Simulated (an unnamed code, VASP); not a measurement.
# Cross-check of Sc (hcp) between VASP and the unnamed code, part 2 of 2

One calculation is typed for both programs; each brings its own data sets. How far apart do they land? The cell is taken from a series of runs on this material, whose earlier steps may have relaxed, scaled, displaced or heated it; both programs get it as it stands.

VASP 6.6.1 and the unnamed code.

So far. Step 2 (VASP: single point, PBE0): The run ends at a pressure of 1.25 GPa.

### Step 3. The unnamed code: single point, PBE0

Level of this step: the unnamed code beside VASP: Kohn-Sham DFT, plane waves, PBE0 (unnamed code).

The unnamed code runs on its default PAW (the set named soft_2) files.

The same cell, functional, mesh and smearing now go to the unnamed code.

The input, input.yaml:

```yaml
crystal:
  lattice:
    - [3.3205719673, 0.0, 0.0]
    - [-1.6602859836, 2.8756996787, 0.0]
    - [0.0, 0.0, 5.1658677082]
  atoms:
    - { symbol: Sc, position: [0.3333333333, 0.6666666667, 0.25] }
    - { symbol: Sc, position: [0.6666666667, 0.3333333333, 0.75] }
basis:
  ecutwfc: 420
  xc_grid: 2
hamiltonian:
  xc: pbe0
kpoints:
  mp_grid: { grid: [8, 8, 5] }
scf:
  occupations: { method: fermi_dirac, width: 0.05 }
  max_iter: 150
output:
  forces: true
  stress: true
checkpoint:
  write: "../pbe0.run"
  compress: false
  write_wavefunctions: false
  write_every: 100000
```

On the command line:

```bash
$ dft run input.yaml --threads 4 --pin off --max-ram 9420MiB --backend cpu --events-out ev --progress --plain --runs-dir out
```

Numbers of over 12 decimals in the logs are rounded to 6 here.

Log:

```text
Warning: output.stress: scf.convergence.dr2_threshold = 1e-7 eV (the SCF's general default) is looser than the 2e-10 eV advised for a printed stress (1e-10 eV for each atom of the cell: 2). What an SCF threshold leaves in a stress goes as its square root, and in the free energy as the threshold itself, and one threshold admits the most on a small cell: [figures from the program's tests cut] Set scf.convergence.dr2_threshold to 2e-10 eV or tighter. The threshold is an SCF's pass mark: one that does not reach it within its budget of iterations ends unconverged, or closes short of it on a stop that the run arms, and scf.convergence.dr2_threshold's page says what that costs each kind of run
Warning: output.stress: scf.exx.energy_threshold = 1e-6 eV is looser than the 2e-8 eV advised for a stress under a hybrid functional (1e-8 eV for each atom of the cell: 2). Every SCF of the exchange loop can meet its threshold on dr2 while the loop round them stops early: no threshold on dr2 bounds what that leaves in the stress. Set scf.exx.energy_threshold to 2e-8 eV or tighter. The threshold is the loop's pass mark: a loop that does not reach it within its budget of cycles ends unconverged, and scf.exx.energy_threshold's page has the law
Engine: dft, aarch64-unknown-linux-gnu
Pseudopotentials: kind: paw
Pseudopotential: Sc, paw, valence charge 11, recommended cutoff 420 eV (normal), Sc.paw
Functional definition: PBE0
  parameter a = 0.25
  parameter kappa = 0.804
  parameter beta = 0.066725
  exchange = (1 - a)*pbe_x(kappa = kappa, mu = beta*pi^2/3) + a*exact_x
  correlation = pbe_c(beta = beta)
Crystal: 2 atoms, lattice volume = 49.329 Å³
Basis set: ecut = 420 eV, 965 PW (Γ), exchange–correlation on 48×48×72 points (8 copies of the dense FFT grid, shifted against one another)
Bands: 15, of which v1, the nominal top of the filled ones, is band 11 counted from 1 (10 counted from 0)
Symmetry: 24 space group operations
Space group: P63/mmc (ITA 194), of the structure as read, at distance tolerance 3.7e-5 Å
k-points: 30 of 320
Non-local potential: Sc, projectors of the file, l = 0: 3, l = 1: 2, l = 2: 3, l = 3: 1
PAW form: soft (Blöchl's): semilocal exchange-correlation on the pseudo side does not see the compensation charge
PAW frozen core: Sc, regenerated for the run's functional, and the local potential with it (the file was generated under x = pbe(κ = 0.804, μ = 0.219515), c = pbe(β = 0.066725))
PAW one-centre angular grid: Sc, 590 points (default); XC on 64 Gauss nodes
Initial density: superposition of atomic densities (neutral atoms: chi_scale 0, normalization atom), corrected by the library's trained network
Initial wavefunctions: pseudopotential atomic-orbital guess
Functional: x = pbe(κ = 0.804, μ = 0.219515), c = pbe(β = 0.066725), warm-up for x = 0.75 pbe(κ = 0.804, μ = 0.219515) + 0.25 exact, c = pbe(β = 0.066725)
SCF iter   1: F=—  HF=-4271.629494 eV  |F-HF|=—  |Δ(HF+E_count)|=         —  Δρ=2.34e-3  dr2=2.72e-3  ethr=1.77e-3  ⟨swp⟩=5.0  Hψ=1791  notcnv=0
preconditioner: auto → none  [metal: Δε(μ)=0.018 eV  Ē_g=2.491 eV  σ=0.050 eV  W_gap=0.09  n_scr=8 (ndim 8)  ℏωp=13.0 eV  f_vac=0.000  D(μ)=5.12/eV (n_scr^D=66)  sad-step TF]
SCF iter   2: F=—  HF=-4271.629789 eV  |F-HF|=—  |Δ(HF+E_count)|=   2.95e-4  Δρ=1.42e-3  dr2=1.15e-3  ethr=1.24e-5  ⟨swp⟩=3.1  Hψ=1144  notcnv=0
iter 3 solved again at ethr=2.45e-8 eV; its pass at ethr=5.22e-6 eV (dr2=5.38e-6 eV) is discarded
SCF iter   3: F=—  HF=-4271.629721 eV  |F-HF|=—  |Δ(HF+E_count)|=   6.80e-5  Δρ=1.52e-4  dr2=8.22e-6  ethr=2.45e-8  ⟨swp⟩=5.3  Hψ=2324  notcnv=0
eigensolver tolerance schedule calibrated: the retry pair's looser diagonalisation under-reported the residual by θ = 0.34 (0.15/decade); ethr = c·dr2/N_el runs at the constant in force after the calibration composes with the one it found (an armed cap, an earlier calibration), c = 4.6e-2
SCF iter   4: F=—  HF=-4271.629720 eV  |F-HF|=—  |Δ(HF+E_count)|=   1.13e-6  Δρ=5.33e-5  dr2=1.31e-6  ethr=1.70e-8  ⟨swp⟩=4.4  Hψ=1245  notcnv=0
SCF iter   5: F=—  HF=-4271.629719 eV  |F-HF|=—  |Δ(HF+E_count)|=   4.18e-7  Δρ=6.39e-6  dr2=1.46e-8  ethr=2.72e-9  ⟨swp⟩=4.0  Hψ=1217  notcnv=0
SCF iter   6: F=-4271.629719 eV  HF=-4271.629719 eV  |F-HF|=1.73e-11  |Δ(HF+E_count)|=   4.65e-9  Δρ=1.00e-6  dr2=4.06e-10  ethr=3.03e-11  ⟨swp⟩=4.8  Hψ=1221  notcnv=0
SCF 1 converged in 6 iterations: F = -4271.629719 eV  dr2 = 4.06e-10
  greatest PAW one-centre occupation: 0.998 electrons in one spin orbital (limit 2), on the Sc atom at site 1 (counted from 0), in its partial waves of l = 0
Initial density: handed on by an earlier stage of this run
Initial wavefunctions: those handed on with the density
[...]
Frozen-core exchange: fock
SCF iter   1: F=—  HF=-4272.189717 eV  |F-HF|=—  |Δ(HF+E_count)|=         —  Δρ=2.65e-3  dr2=9.74e-3  ethr=9.52e-4  ⟨swp⟩=2.8  Hψ=961  notcnv=0
preconditioner: auto → none  [insulator: Δε(μ)=0.131 eV  Ē_g=4.020 eV  σ=0.050 eV  W_gap=0.57  n_scr=8 (ndim 8)  ℏωp=13.0 eV  f_vac=0.000  D(μ)=1.37/eV (n_scr^D=8)]
SCF iter   2: F=—  HF=-4272.187779 eV  |F-HF|=—  |Δ(HF+E_count)|=   1.94e-3  Δρ=3.45e-4  dr2=4.09e-3  ethr=1.04e-5  ⟨swp⟩=3.8  Hψ=1350  notcnv=0
[...]
SCF 4 converged in 4 iterations: F = -4272.197868 eV  dr2 = 2.17e-9
  Residual-converged pass: ⟨swp⟩=3.0  Hψ=1098  notcnv=0  max |occ|·‖R‖ = 2.3e-6 eV (tolerance 2.4e-6 eV)  dr2=2.10e-9  dr2_onsite=5.60e-10  max |Δocc| = 1.5e-10
hybrid outer 3: dexx = +1.965e-3 eV, tail = 2.56e-3 eV, Δε = 8.47e-2 eV (about 6.62e-2 eV left of the loop's levels), ΔF = 2.41e-16 eV/Å (tail 1.77e-15)
Frozen-core exchange: fock
[...]
preconditioner: auto → none  [insulator: Δε(μ)=0.249 eV  Ē_g=4.012 eV  σ=0.050 eV  W_gap=0.83  n_scr=8 (ndim 8)  ℏωp=13.0 eV  f_vac=0.000  D(μ)=0.61/eV (n_scr^D=2)]
[...]
SCF 5 converged in 4 iterations: F = -4272.200917 eV  dr2 = 7.66e-10
  Residual-converged pass: ⟨swp⟩=3.0  Hψ=854  notcnv=0  max |occ|·‖R‖ = 2.4e-6 eV (tolerance 2.4e-6 eV)  dr2=7.84e-10  dr2_onsite=2.48e-10  max |Δocc| = 4.2e-12
hybrid outer 4: dexx = +8.187e-4 eV, tail = 1.54e-3 eV, Δε = 6.50e-2 eV (about 7.29e-2 eV left of the loop's levels), ΔF = 1.85e-16 eV/Å (tail 1.77e-15)
Frozen-core exchange: fock
[...]
preconditioner: auto → none  [insulator: Δε(μ)=0.263 eV  Ē_g=4.012 eV  σ=0.050 eV  W_gap=0.85  n_scr=8 (ndim 8)  ℏωp=13.0 eV  f_vac=0.000  D(μ)=0.52/eV (n_scr^D=2)]
[...]
SCF 6 stopped early in 4 iterations: F = -4272.204751 eV  dr2 = 1.07e-4
hybrid outer 5: dexx = +5.113e-3 eV, tail = inf eV, Δε = 4.46e-2 eV (about 5.91e-2 eV left of the loop's levels)
Frozen-core exchange: fock
[...]
preconditioner: auto → none  [insulator: Δε(μ)=0.308 eV  Ē_g=4.012 eV  σ=0.050 eV  W_gap=0.89  n_scr=8 (ndim 8)  ℏωp=13.0 eV  f_vac=0.000  D(μ)=0.39/eV (n_scr^D=0)]
SCF iter   2: F=—  HF=-4272.205147 eV  |F-HF|=—  |Δ(HF+E_count)|=   2.68e-4  Δρ=3.79e-5  dr2=2.96e-5  ethr=3.39e-9  ⟨swp⟩=4.1  Hψ=1340  notcnv=0
SCF iter   3: F=—  HF=-4272.205213 eV  |F-HF|=—  |Δ(HF+E_count)|=   6.61e-5  Δρ=2.74e-5  dr2=1.52e-5  ethr=1.69e-9  ⟨swp⟩=4.0  Hψ=1237  notcnv=0
Mixer restart at iter 3: flushing history
SCF iter   4: F=—  HF=-4272.205247 eV  |F-HF|=—  |Δ(HF+E_count)|=   3.39e-5  Δρ=2.13e-5  dr2=7.87e-6  ethr=8.25e-10  ⟨swp⟩=4.1  Hψ=1238  notcnv=0
SCF iter   5: F=—  HF=-4272.205265 eV  |F-HF|=—  |Δ(HF+E_count)|=   1.75e-5  Δρ=1.86e-5  dr2=4.12e-6  ethr=4.76e-10  ⟨swp⟩=3.9  Hψ=1174  notcnv=0
SCF iter   6: F=—  HF=-4272.205282 eV  |F-HF|=—  |Δ(HF+E_count)|=   1.77e-5  Δρ=6.69e-6  dr2=2.06e-7  ethr=3.64e-10  ⟨swp⟩=4.7  Hψ=1330  notcnv=0
SCF iter   7: F=—  HF=-4272.205283 eV  |F-HF|=—  |Δ(HF+E_count)|=   7.99e-7  Δρ=8.83e-7  dr2=8.14e-10  ethr=3.89e-11  ⟨swp⟩=4.7  Hψ=1476  notcnv=0
SCF iter   8: F=-4272.205283 eV  HF=-4272.205283 eV  |F-HF|=0.00e0  |Δ(HF+E_count)|=   1.32e-9  Δρ=1.03e-7  dr2=1.08e-11  ethr=1.00e-12  ⟨swp⟩=4.2  Hψ=997  notcnv=0
SCF 7 converged in 8 iterations: F = -4272.205283 eV  dr2 = 1.08e-11
  Residual-converged pass: ⟨swp⟩=4.0  Hψ=1278  notcnv=0  max |occ|·‖R‖ = 9.6e-9 eV (tolerance 1.0e-8 eV)  dr2=1.09e-11  dr2_onsite=8.85e-13  max |Δocc| = 1.2e-11
hybrid outer 6: dexx = +9.521e-4 eV, tail = inf eV, Δε = 8.82e-3 eV (about 4.76e-3 eV left of the loop's levels)
Frozen-core exchange: fock
SCF iter   1: F=—  HF=-4272.205283 eV  |F-HF|=—  |Δ(HF+E_count)|=         —  Δρ=6.80e-7  dr2=3.89e-10  ethr=5.35e-10  ⟨swp⟩=5.3  Hψ=1147  notcnv=0
preconditioner: auto → none  [insulator: Δε(μ)=0.313 eV  Ē_g=4.012 eV  σ=0.050 eV  W_gap=0.90  n_scr=8 (ndim 8)  ℏωp=13.0 eV  f_vac=0.000  D(μ)=0.37/eV (n_scr^D=0)]
SCF iter   2: F=-4272.205283 eV  HF=-4272.205283 eV  |F-HF|=6.91e-11  |Δ(HF+E_count)|=  4.79e-10  Δρ=4.46e-7  dr2=1.55e-10  ethr=1.00e-12  ⟨swp⟩=4.5  Hψ=1096  notcnv=0
SCF 8 converged in 2 iterations: F = -4272.205283 eV  dr2 = 1.55e-10
  Residual-converged pass: ⟨swp⟩=2.0  Hψ=706  notcnv=0  max |occ|·‖R‖ = 2.2e-6 eV (tolerance 2.3e-6 eV)  dr2=1.55e-10  dr2_onsite=1.18e-12  max |Δocc| = 1.3e-13
hybrid outer 7: dexx = +6.719e-10 eV, tail = 1.51e-9 eV, Δε = 6.58e-5 eV (about 4.02e-5 eV left of the loop's levels), ΔF = 5.55e-17 eV/Å (tail 4.21e-17)
hybrid SCF converged: 7 outer / 32 inner (+6 warm-up), last move |dexx| = 6.72e-10 eV, tail = 1.51e-9 eV
Stability not checked: this state was not tested for a lower state beside it, because the functional holds exact exchange (a hybrid, or Hartree-Fock), whose exchange loop this test does not read (fock_operator; see scf.lower_state_search)
Free energy (F): -4272.205283 eV
Frozen-core exchange: fock
Harris-Foulkes:  -4272.205283 eV  (|F-HF|=6.91e-11)
Internal energy: -4272.201093 eV  (E = F + TS)
E sigma→0 (E₀):  -4272.203188 eV
Entropy (-TS):   -0.004190 eV (-2.095 meV/atom)
Fermi energy:    9.336716 eV
--- Per-component energies (eV) ---
  E_band       = -399.970295
  E_kinetic    = 518.842910
  E_local      = -1669.095808  (includes V_loc(G=0)·N_el)
  E_nonlocal   = 160.130319
  E_hartree    = 564.148688
  E_xc         = -160.942920
  E_vxc        = -198.987453  (∫ρ·V_xc dr)
  E_exx        = -74.980460  (= α·E_x^exact, valence–valence)
  E_paw        = -1881.799573  (= ΣΔE_a)
  E_vpaw       = -189.196693  (= ΣTr[D̂ρ^β])
  E_aug_tail   = 0.000020  (compensation charges beyond the density's cutoff)
  E_ewald      = -1728.190907
  E_core_change = -0.313362  (= ΣΔE_core)
  E_smearing   = -0.004190  (= −TS)
  E_closure    = -0.000000  (closes the sum)
  Σ components = -4272.205283   (vs F -4272.205283, Δ=0.00e0)
--- Forces (eV/Å), atoms counted from 1 ---
  atom   1  Sc     0.00000000    -0.00000000    -0.00000000
  atom   2  Sc    -0.00000000     0.00000000     0.00000000
  max |Σ_I F_I| component: 1.85e-17 eV/Å
--- Stress (GPa, compression-positive) ---
        1.127902      -0.000000       0.000000
       -0.000000       1.127902      -0.000000
        0.000000      -0.000000       1.518364
  P = ⅓ Tr σ = 1.2581 GPa (12.581 kbar)
--- Band table (eV; the first three rows and the last of 30) ---
  k-point 0: bands = [... 7 lower, -21.7954, 2.6154, 7.0483, 9.9252, 12.0260, 12.0260]
  k-point 1: bands = [... 7 lower, -21.8419, 2.9246, 6.4196, 10.1634, 11.9112, 11.9112]
  k-point 2: bands = [... 7 lower, -21.8604, 3.8038, 5.0903, 10.7729, 11.5149, 11.8679]
  k-point 29: bands = [... 7 lower, -21.8746, 8.1266, 8.1305, 8.9022, 9.5314, 10.1473]
  guard bands above this table: 2 of the run's 15 bands. The solve was not asked for them (output.publish_guard_bands: true or output.eigenvalues: true publishes all)
```

The job ended after 2.7 min (4 threads of Arm Neoverse V2, overloaded host).

In the SCF lines HF is the Harris–Foulkes energy and dr2 the Hartree energy of the density residual, in eV; the loop may stop once dr2 is under the threshold and the program's other checks hold. Hψ counts applications of the Hamiltonian.

The run ends at a pressure of 1.26 GPa.

### Step 4. Comparison

Known differences besides the potentials themselves: exact exchange at q = 0 is treated differently, which shows on coarse meshes; VASP keeps PBE cores, the unnamed code makes them for the functional; the cutoff is 420 eV in the unnamed code and 400 eV in VASP; VASP takes a coarser grid for exact exchange (PRECFOCK = Fast). Total energies have different zeros and are not compared.

Compared:

| quantity | unnamed code | VASP | difference |
| --- | --- | --- | --- |
| pressure (GPa) | 1.26 | 1.25 | +0.01 |

### Step 5. Outcome

```yaml
difference_in_pressure_single_point_pbe0: 0.011 GPa
```

What this shows: The difference in pressure is 0.011 GPa (single point, PBE0), within the 1 GPa picked in this series as the mark of a large difference. How closely two codes agree says nothing of how well the functional describes the real material.

[Lines on the potential files, build, host, timing and source positions are cut from VASP's logs without a mark.]

[Logs are printed without paths, hosts, clocks, repeated set-up lines and the standing remarks that a program may print on its own settings, such as how far it seeks lower states.]

[Hosts, paths, dates, database ids (printed as entryN), source tags and the programs' standing remarks are cut or masked in the printed files.]

[VASP runs that did not converge can be left out without a line of their own.]
